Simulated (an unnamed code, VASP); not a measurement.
**Cross-check of Al37N36 (start site: Al_i (6-fold void)) between VASP and the unnamed code**

Aim: how closely do two programs agree when they are given the same cell, functional and k mesh? The structure shown is the start of the unnamed-code relaxation below; VASP solves that cell, so the two are compared at the walk's first step.

Calculated with the unnamed code; plane waves, with VASP 6.6.1 beside it; PBEsol.

## (1) Set-up

The cell holds 73 atoms: 37 Al and 36 N. Cell: a = 9.345 Å, b = 9.345 Å, c = 9.978 Å, α = 90.0°, β = 90.0°, γ = 120.0°. It derives from AlN (AlN (P6_3mc)). Nearest the centre at fractional (0.667, 0.667, 0.345): Al37 at 0.40 Å, N70 at 2.05 Å, N58 at 2.06 Å, N54 at 2.06 Å, Al33 at 2.12 Å, Al17 at 2.13 Å, Al21 at 2.13 Å, N71 at 2.58 Å. The cell carries charge +3.

Structure file:

```xyz
73
Lattice="9.3450 0.0000 0.0000 -4.6725 8.0930 0.0000 0.0000 0.0000 9.9778" Properties=species:S:1:pos:R:3 pbc="T T T"
Al    1.5562    0.9062    2.4832
Al    0.0027    1.7990    4.9688
Al    1.5560    0.9023    7.4818
Al   -0.0034    1.8028    0.0142
Al   -0.0128    3.5907    2.4620
Al   -1.5587    4.5045    4.9664
Al   -0.0540    3.5694    7.5080
Al   -1.5589    4.4957    0.0141
Al   -1.5564    6.2937    2.4817
Al   -3.1117    7.2001    4.9874
Al   -1.5574    6.2961    7.4810
Al   -3.0992    7.2067    9.9676
Al    4.6765    0.9053    2.4819
Al    3.1147    1.7964    4.9916
Al    4.6742    0.9025    7.4822
Al    3.1151    1.7825    9.9649
Al    3.1158    3.6782    2.1880
Al    1.4007    4.4061    5.1996
Al    3.1164    3.5654    7.5050
Al    1.5080    4.4726    9.8436
Al    1.6206    6.2587    2.1975
Al   -0.0043    7.1976    4.9870
Al    1.5276    6.3160    7.5038
Al   -0.0175    7.2069    9.9664
Al    7.7884    0.9182    2.4626
Al    6.2234    1.8000    4.9669
Al    7.7867    0.9613    7.5065
Al    6.2332    1.8026    0.0135
Al    6.2445    3.5931    2.4617
Al    4.8233    4.4115    5.1935
Al    6.2827    3.5696    7.5065
Al    4.7213    4.4759    9.8482
Al    4.6132    6.2632    2.2126
Al    3.1158    7.3738    5.1900
Al    4.7027    6.3165    7.5056
Al    3.1151    7.2508    9.8517
Al    3.1074    5.3905    3.8401
N     1.5545    0.9044    4.3898
N     0.0050    1.7983    1.9127
N     1.5487    0.9073    9.3804
N     0.0054    1.7979    6.8613
N    -0.0215    3.5898    4.3825
N    -1.5537    4.4990    1.9119
N    -0.0541    3.5724    9.3564
N    -1.5544    4.5028    6.8584
N    -1.5614    6.3005    4.3871
N    -3.1160    7.1936    1.8980
N    -1.5612    6.2918    9.3799
N    -3.1032    7.1999    6.8863
N     4.6678    0.9019    4.3875
N     3.1194    1.8099    1.8965
N     4.6766    0.9071    9.3808
N     3.1178    1.7882    6.8912
N     3.1103    3.6677    4.5711
N     1.4427    4.4309    1.7163
N     3.1137    3.5841    9.3887
N     1.5303    4.4802    7.0228
N     1.6124    6.2613    4.5567
N     0.0092    7.1925    1.8985
N     1.5374    6.3103    9.3858
N    -0.0075    7.2016    6.8858
N     7.7838    0.9252    4.3823
N     6.2321    1.8003    1.9114
N     7.7848    0.9588    9.3573
N     6.2279    1.7978    6.8589
N     6.2427    3.5926    4.3809
N     4.7910    4.4397    1.7228
N     6.2761    3.5721    9.3568
N     4.7054    4.4833    7.0176
N     4.6093    6.2661    4.5485
N     3.1193    7.3251    1.7264
N     4.6859    6.3106    9.3859
N     3.1183    7.2286    7.0144
```

## (2) the unnamed code: relaxation, PBEsol

The unnamed code runs on its PAW soft_1 files.

The two programs are compared at the cell with which this relaxation starts, whose forces are those of its first step.

input.yaml

```yaml
crystal:
  lattice:
    - [9.3449670082, 8.62e-08, 0.0]
    - [-4.6724835787, 8.0929787835, 0.0]
    - [0.0, 0.0, 9.9778324024]
  atoms:
    - { symbol: Al, position: [0.2225184339, 0.1119748625, 0.2488669339] }
    - { symbol: Al, position: [0.1114365049, 0.2222929379, 0.4979845509] }
    - { symbol: "N", position: [0.22222127, 0.1117536052, 0.4399526371] }
    - { symbol: "N", position: [0.1116437493, 0.2222107452, 0.1916921223] }
    - { symbol: Al, position: [0.2222520619, 0.1114942741, 0.7498407182] }
    - { symbol: Al, position: [0.1110156886, 0.2227626205, 1.0014241621] }
    - { symbol: "N", position: [0.2217844785, 0.1121085015, 0.9401198485] }
    - { symbol: "N", position: [0.1116625284, 0.22215961, 0.6876581] }
    - { symbol: Al, position: [0.2204715087, 0.4436770183, 0.2467473216] }
    - { symbol: Al, position: [0.1115035359, 0.5565989291, 0.4977400674] }
    - { symbol: "N", position: [0.219482723, 0.4435701492, 0.4392235617] }
    - { symbol: "N", position: [0.1116926548, 0.5559115667, 0.1916179588] }
    - { symbol: Al, position: [0.21474966, 0.4410473742, 0.7524698666] }
    - { symbol: Al, position: [0.1109366676, 0.5555114493, 1.0014117007] }
    - { symbol: "N", position: [0.2149276121, 0.4414238516, 0.9377146835] }
    - { symbol: "N", position: [0.1118559379, 0.5563812107, 0.6873651229] }
    - { symbol: Al, position: [0.2222923008, 0.7776737411, 0.2487249593] }
    - { symbol: Al, position: [0.1118507833, 0.8896706188, 0.4998502378] }
    - { symbol: "N", position: [0.2221687884, 0.7785170876, 0.4396820214] }
    - { symbol: "N", position: [0.1109921061, 0.8888746201, 0.1902207404] }
    - { symbol: Al, position: [0.2223226264, 0.7779686745, 0.7497591598] }
    - { symbol: Al, position: [0.1135939453, 0.8904852575, 0.9989715072] }
    - { symbol: "N", position: [0.2216558551, 0.7774350521, 0.9400719686] }
    - { symbol: "N", position: [0.1127525855, 0.8896538649, 0.6901549614] }
    - { symbol: Al, position: [0.5563592702, 0.1118598537, 0.2487447459] }
    - { symbol: Al, position: [0.444284105, 0.2219667243, 0.5002643664] }
    - { symbol: "N", position: [0.5552159633, 0.1114437533, 0.4397261909] }
    - { symbol: "N", position: [0.4456280597, 0.2236387618, 0.1900740513] }
    - { symbol: Al, position: [0.5559397987, 0.1115163306, 0.7498866107] }
    - { symbol: Al, position: [0.4434766735, 0.2202525583, 0.9987049176] }
    - { symbol: "N", position: [0.556482699, 0.1120901617, 0.9401590979] }
    - { symbol: "N", position: [0.4441165615, 0.2209574243, 0.6906486911] }
    - { symbol: Al, position: [0.5606670465, 0.4544875398, 0.2192907367] }
    - { symbol: Al, position: [0.4221085085, 0.544436414, 0.5211190113] }
    - { symbol: "N", position: [0.5594283081, 0.4531948991, 0.4581257431] }
    - { symbol: "N", position: [0.4281259471, 0.5474952883, 0.1720069098] }
    - { symbol: Al, position: [0.5537584783, 0.4405511196, 0.75217227] }
    - { symbol: Al, position: [0.4376961269, 0.5526519662, 0.9865458953] }
    - { symbol: "N", position: [0.5546236587, 0.442864958, 0.940954539] }
    - { symbol: "N", position: [0.4405486857, 0.5535932451, 0.7038451411] }
    - { symbol: Al, position: [0.5601004376, 0.7733536059, 0.2202339791] }
    - { symbol: Al, position: [0.44421718, 0.8893580209, 0.4998083573] }
    - { symbol: "N", position: [0.5593738567, 0.7736655412, 0.4566779411] }
    - { symbol: "N", position: [0.4453486063, 0.8887322309, 0.1902683219] }
    - { symbol: Al, position: [0.5536778556, 0.7804274875, 0.7520493865] }
    - { symbol: Al, position: [0.4433830474, 0.8905141713, 0.9988562244] }
    - { symbol: "N", position: [0.554382762, 0.7797310968, 0.9406701675] }
    - { symbol: "N", position: [0.4441233916, 0.8898538308, 0.6901086125] }
    - { symbol: Al, position: [0.8901605787, 0.1134611505, 0.2468049009] }
    - { symbol: Al, position: [0.777172594, 0.2224118952, 0.497788984] }
    - { symbol: "N", position: [0.890096661, 0.114320409, 0.4392058528] }
    - { symbol: "N", position: [0.7781132365, 0.2224466424, 0.1915660941] }
    - { symbol: Al, position: [0.8926418627, 0.1187817791, 0.7523193166] }
    - { symbol: Al, position: [0.7783809489, 0.2227410819, 1.0013533453] }
    - { symbol: "N", position: [0.8922816648, 0.1184682327, 0.9378046351] }
    - { symbol: "N", position: [0.7775090117, 0.2221377063, 0.6874110292] }
    - { symbol: Al, position: [0.8902083361, 0.4439826838, 0.2467161678] }
    - { symbol: Al, position: [0.7886914496, 0.5450977318, 0.5205002976] }
    - { symbol: "N", position: [0.889985751, 0.4439135921, 0.439061442] }
    - { symbol: "N", position: [0.7869746274, 0.5485923048, 0.1726664157] }
    - { symbol: Al, position: [0.8928423982, 0.4410719843, 0.7523152292] }
    - { symbol: Al, position: [0.7817500167, 0.5530593196, 0.987008792] }
    - { symbol: "N", position: [0.8922924311, 0.4413781839, 0.9377571203] }
    - { symbol: "N", position: [0.7805107725, 0.5539709498, 0.7033172092] }
    - { symbol: Al, position: [0.880614842, 0.7739087933, 0.2217555241] }
    - { symbol: Al, position: [0.7889902885, 0.911137905, 0.5201521365] }
    - { symbol: "N", position: [0.8803739741, 0.7742670943, 0.4558580782] }
    - { symbol: "N", position: [0.7863513591, 0.9051177257, 0.173020322] }
    - { symbol: Al, position: [0.8934741086, 0.7804907915, 0.7522242176] }
    - { symbol: Al, position: [0.7813071488, 0.8959340292, 0.9873564638] }
    - { symbol: "N", position: [0.8913107139, 0.7797592587, 0.9406743057] }
    - { symbol: "N", position: [0.7802847737, 0.8931945714, 0.703000886] }
    - { symbol: Al, position: [0.6655551938, 0.6660740883, 0.3848583149] }
total_charge: 3
basis:
  ecutwfc: 420
  xc_grid: 2
hamiltonian:
  xc: pbesol
  pseudopotentials: { kind: paw, paw: { folder: soft_1 }, xc_functional: pbe }
kpoints:
  mp_grid: { grid: [1, 1, 1], shift: [0.25, 0.25, 0.25] }
scf:
  occupations: { method: fixed }
  max_iter: 100
output:
  forces: true
  eigenvalues: unsolved
  write_density: true
  write_potential: true
  volumetric_format: npy
relax:
  f_tol: 0.02
  max_steps: 70
```

On the command line:

```sh
$ dft run input.yaml --threads 4 --pin off --max-ram 16015MiB --backend cpu --events-out ev --progress --plain --runs-dir out
```

Numbers of over 12 decimals in the logs are rounded to 6 here.

The log of the run:

```text
settings of this run that can trade accuracy for cost: output.eigenvalues: unsolved. Do not mix this run's numbers with those of runs without the same settings; the input reference describes each key
The last accepted step is kept in <dir> (removed where the run ends without a failure and the disk answers)
Engine: dft, x86_64-unknown-linux-gnu
Pseudopotentials: kind: paw
Pseudopotential: Al, paw, valence charge 3, recommended cutoff 420 eV (normal), soft_1/Al.paw
Pseudopotential: N, paw, valence charge 5, recommended cutoff 420 eV (normal), soft_1/N.paw
Functional definition: PBEsol
  exchange = pbesol_x
  correlation = pbesol_c
Crystal: 73 atoms, lattice volume = 754.610 Å³
Basis set: ecut = 420 eV, 14781 PW (Γ), exchange–correlation on 128×128×144 points (8 copies of the dense FFT grid, shifted against one another)
Bands: 217, of which v1, the nominal top of the filled ones, is band 144 counted from 1 (143 counted from 0)
Symmetry: 1 space group operations
Space group: P1 (ITA 1), of the structure as read, at distance tolerance 9.1e-5 Å
k-points: 1
Non-local potential: Al, projectors of the file, l = 0: 2, l = 1: 2, l = 2: 1
Non-local potential: N, projectors of the file, l = 0: 2, l = 1: 2, l = 2: 1
PAW form: soft (Blöchl's): semilocal exchange-correlation on the pseudo side does not see the compensation charge
PAW frozen core: Al, regenerated for the run's functional, and the local potential with it (the file was generated under x = pbe(κ = 0.804, μ = 0.219515), c = pbe(β = 0.066725))
PAW frozen core: N, regenerated for the run's functional, and the local potential with it (the file was generated under x = pbe(κ = 0.804, μ = 0.219515), c = pbe(β = 0.066725))
PAW one-centre angular grid: Al, 110 points (default); XC on 64 Gauss nodes
PAW one-centre angular grid: N, 110 points (default); XC on 64 Gauss nodes
Initial density: superposition of atomic densities (chi_scale 0.1, normalization cell, long waves kept (reshape's long-wave potential 0.14 eV rms))
Initial wavefunctions: pseudopotential atomic-orbital guess
Functional: x = pbesol(κ = 0.804, μ = 0.123457), c = pbesol(β = 0.046)
SCF iter   1: F=—  HF=-33217.775299 eV  |F-HF|=—  |Δ(HF+E_count)|=         —  Δρ=1.41e-1  dr2=1.86e2  ethr=3.10e-3  ⟨swp⟩=6.0  Hψ=745  notcnv=0  defer=70
preconditioner: auto → Resta (q_TF=auto, 2.324 Å⁻¹)  ε∞=3.6  [insulator: Δε(μ)=2.979 eV  Ē_g=14.207 eV  n_scr=156 (ndim 8)  ℏωp=22.9 eV  f_vac=0.000  ε∞_Penn≈3.6]
SCF iter   2: F=—  HF=-33163.532225 eV  |F-HF|=—  |Δ(HF+E_count)|=    5.42e1  Δρ=4.64e-2  dr2=9.25e0  ethr=3.10e-3  ⟨swp⟩=3.0  Hψ=432  notcnv=0  defer=70
SCF iter   3: F=—  HF=-33161.273811 eV  |F-HF|=—  |Δ(HF+E_count)|=    2.26e0  Δρ=2.39e-2  dr2=2.70e0  ethr=3.10e-3  ⟨swp⟩=2.0  Hψ=228  notcnv=0  defer=70
SCF iter   4: F=—  HF=-33160.658315 eV  |F-HF|=—  |Δ(HF+E_count)|=   6.15e-1  Δρ=2.25e-3  dr2=3.69e-2  ethr=9.37e-4  ⟨swp⟩=2.0  Hψ=154  notcnv=0  defer=71
SCF iter   5: F=—  HF=-33160.664464 eV  |F-HF|=—  |Δ(HF+E_count)|=   6.15e-3  Δρ=1.30e-3  dr2=1.24e-2  ethr=1.28e-5  ⟨swp⟩=3.0  Hψ=299  notcnv=0  defer=71
SCF iter   6: F=—  HF=-33160.664031 eV  |F-HF|=—  |Δ(HF+E_count)|=   4.34e-4  Δρ=3.33e-4  dr2=9.64e-4  ethr=4.32e-6  ⟨swp⟩=2.0  Hψ=297  notcnv=0  defer=71
SCF iter   7: F=—  HF=-33160.664352 eV  |F-HF|=—  |Δ(HF+E_count)|=   3.21e-4  Δρ=1.38e-4  dr2=1.53e-4  ethr=3.35e-7  ⟨swp⟩=2.0  Hψ=315  notcnv=0  defer=71
SCF iter   8: F=—  HF=-33160.664358 eV  |F-HF|=—  |Δ(HF+E_count)|=   6.08e-6  Δρ=4.52e-5  dr2=1.65e-5  ethr=5.30e-8  ⟨swp⟩=2.0  Hψ=296  notcnv=0  defer=71
SCF iter   9: F=-33160.664358 eV  HF=-33160.664358 eV  |F-HF|=1.37e-7  |Δ(HF+E_count)|=   4.07e-7  Δρ=1.18e-5  dr2=9.75e-7  ethr=3.47e-9  ⟨swp⟩=8.0  Hψ=1191  notcnv=0
SCF 1 converged in 9 iterations: F = -33160.664358 eV  dr2 = 9.75e-7
  greatest PAW one-centre occupation: 0.799 electrons in one spin orbital (limit 2), on the N atom at site 35 (counted from 0), in its partial waves of l = 0
relax step   1: F+E_penalty+E_count = -33160.66435779 eV  Δ(F+E_penalty+E_count) = +0.000e0 eV  max|allowed force component| = 3.899e0 eV/Å  Δτ_max = 0.0000 Å  (9 SCF iters, dr2 threshold 1.00e-5 eV, accepted)
Initial density: handed on by an earlier stage of this run
Initial wavefunctions: those handed on with the density
iter 1 solved again at ethr=2.18e-4 eV; its pass at ethr=3.10e-3 eV (dr2=6.29e-1 eV) is discarded
SCF iter   1: F=—  HF=-33163.205229 eV  |F-HF|=—  |Δ(HF+E_count)|=         —  Δρ=8.70e-3  dr2=6.32e-1  ethr=2.18e-4  ⟨swp⟩=1.0  Hψ=699  notcnv=0  defer=69
preconditioner: auto → Resta (q_TF=auto, 2.324 Å⁻¹)  ε∞=4.1  [insulator: Δε(μ)=2.865 eV  Ē_g=13.018 eV  n_scr=156 (ndim 8)  ℏωp=22.9 eV  f_vac=0.000  ε∞_Penn≈4.1]
SCF iter   2: F=—  HF=-33163.046205 eV  |F-HF|=—  |Δ(HF+E_count)|=   1.59e-1  Δρ=4.26e-3  dr2=1.37e-1  ethr=2.18e-4  ⟨swp⟩=2.0  Hψ=258  notcnv=0  defer=71
[...]
atom  67  N     -0.00057898     0.00108046    -0.00253258
  atom  68  N     -0.00492679     0.00171186     0.00590384
  atom  69  Al    -0.00830291    -0.00213086     0.00325725
  atom  70  Al     0.00367957     0.00441758    -0.00148431
  atom  71  N     -0.00751393    -0.00559026    -0.00258901
  atom  72  N      0.00327550    -0.00351656    -0.00489500
  atom  73  Al    -0.00368321     0.00403967    -0.01094647
  max |Σ_I F_I| component: 4.57e-5 eV/Å
--- Band table (eV) ---
  k-point 0: bands = [... 140 lower, 6.7961, 6.8602, 6.8938, 6.9914, 11.8720, 12.1225, 12.2117, 12.4064, ... 69 higher]
--- Relaxed structure (7 steps of the walk, 7 accepted, 0 SCFs on fresh bases) ---
  F+E_penalty+E_count = -33164.08248169 eV   max|allowed force component| = 1.377e-2 eV/Å
  atoms:
    - { symbol: Al, position: [0.221988, 0.111927, 0.249716] }
    - { symbol: Al, position: [0.110778, 0.223120, 0.501855] }
    - { symbol: N, position: [0.221772, 0.112196, 0.439432] }
    - { symbol: N, position: [0.111915, 0.221902, 0.191649] }
    - { symbol: Al, position: [0.221870, 0.112036, 0.746278] }
    - { symbol: Al, position: [0.111733, 0.222149, 1.000484] }
    - { symbol: N, position: [0.221548, 0.112372, 0.936023] }
    - { symbol: N, position: [0.110768, 0.223087, 0.691393] }
    - { symbol: Al, position: [0.221171, 0.444204, 0.251626] }
    - { symbol: Al, position: [0.110707, 0.555087, 0.501818] }
    - { symbol: N, position: [0.219968, 0.443896, 0.441214] }
    - { symbol: N, position: [0.111955, 0.556633, 0.191570] }
    - { symbol: Al, position: [0.219544, 0.443357, 0.754591] }
    - { symbol: Al, position: [0.111732, 0.556896, 1.000451] }
    - { symbol: N, position: [0.222557, 0.445158, 0.944948] }
    - { symbol: N, position: [0.110725, 0.554273, 0.691315] }
    - { symbol: Al, position: [0.221961, 0.777294, 0.249730] }
    - { symbol: Al, position: [0.111497, 0.889423, 0.498412] }
    - { symbol: N, position: [0.221864, 0.777667, 0.439539] }
    - { symbol: N, position: [0.125253, 0.896123, 0.183745] }
    - { symbol: Al, position: [0.221851, 0.776960, 0.746159] }
    - { symbol: Al, position: [0.117519, 0.892424, 0.992557] }
    - { symbol: N, position: [0.221498, 0.776935, 0.935881] }
    - { symbol: N, position: [0.108716, 0.887673, 0.687547] }
    - { symbol: Al, position: [0.556590, 0.111943, 0.249727] }
    - { symbol: Al, position: [0.444488, 0.222401, 0.498425] }
    - { symbol: N, position: [0.556268, 0.112097, 0.439521] }
    - { symbol: N, position: [0.437730, 0.208591, 0.183749] }
    - { symbol: Al, position: [0.556953, 0.112059, 0.746169] }
    - { symbol: Al, position: [0.441477, 0.216388, 0.992560] }
    - { symbol: N, position: [0.556981, 0.112432, 0.935884] }
    - { symbol: N, position: [0.446226, 0.225189, 0.687539] }
    - { symbol: Al, position: [0.543648, 0.420417, 0.227250] }
    - { symbol: Al, position: [0.429359, 0.548284, 0.512733] }
    - { symbol: N, position: [0.561437, 0.456789, 0.433739] }
    - { symbol: N, position: [0.454478, 0.560593, 0.196803] }
    - { symbol: Al, position: [0.555031, 0.443347, 0.754529] }
    - { symbol: Al, position: [0.444161, 0.555628, 0.998702] }
    - { symbol: N, position: [0.554803, 0.443480, 0.946174] }
    - { symbol: N, position: [0.444282, 0.555476, 0.697396] }
    - { symbol: Al, position: [0.543526, 0.790334, 0.226607] }
    - { symbol: Al, position: [0.444619, 0.889294, 0.498360] }
    - { symbol: N, position: [0.561251, 0.772695, 0.433739] }
    - { symbol: N, position: [0.437816, 0.896044, 0.183614] }
    - { symbol: Al, position: [0.555042, 0.778837, 0.754615] }
    - { symbol: Al, position: [0.441434, 0.892467, 0.992458] }
    - { symbol: N, position: [0.554835, 0.779067, 0.946431] }
    - { symbol: N, position: [0.446241, 0.887674, 0.687539] }
[...]
- { symbol: Al, position: [0.785274, 0.548623, 0.512483] }
    - { symbol: N, position: [0.889856, 0.444092, 0.441193] }
    - { symbol: N, position: [0.773623, 0.560234, 0.196515] }
    - { symbol: Al, position: [0.890439, 0.443459, 0.754449] }
    - { symbol: Al, position: [0.778178, 0.555684, 0.998726] }
    - { symbol: N, position: [0.888740, 0.445179, 0.944770] }
    - { symbol: N, position: [0.778266, 0.555625, 0.697182] }
    - { symbol: Al, position: [0.913466, 0.790246, 0.227177] }
    - { symbol: Al, position: [0.785608, 0.904524, 0.512751] }
    - { symbol: N, position: [0.877152, 0.772499, 0.433748] }
    - { symbol: N, position: [0.773234, 0.879309, 0.196799] }
    - { symbol: Al, position: [0.890563, 0.778870, 0.754557] }
    - { symbol: Al, position: [0.778239, 0.889723, 0.998684] }
    - { symbol: N, position: [0.890445, 0.779112, 0.946210] }
    - { symbol: N, position: [0.778386, 0.889560, 0.697438] }
    - { symbol: Al, position: [0.666465, 0.667469, 0.348730] }
settings of this run that can trade accuracy for cost: output.eigenvalues: unsolved. Do not mix this run's numbers with those of runs without the same settings; the input reference describes each key
```

Elapsed: 22 s, on 4 threads of Intel Xeon Platinum 8488C (Sapphire Rapids), shared host; peak memory 1.2 GiB.

The column dr2 measures how far the density is from self-consistency, as an energy; F and HF (Harris–Foulkes) agree once it is small.

(Continued in part 2 of 4.)

[Lines on the potential files, build, host, timing and source positions are cut from VASP's logs without a mark.]

[Logs are printed without paths, hosts, clocks, repeated set-up lines and the standing remarks that a program may print on its own settings, such as how far it seeks lower states.]

[Hosts, paths, dates, database ids (printed as entryN), source tags and the programs' standing remarks are cut or masked in the printed files.]

[VASP runs that did not converge can be left out without a line of their own.]
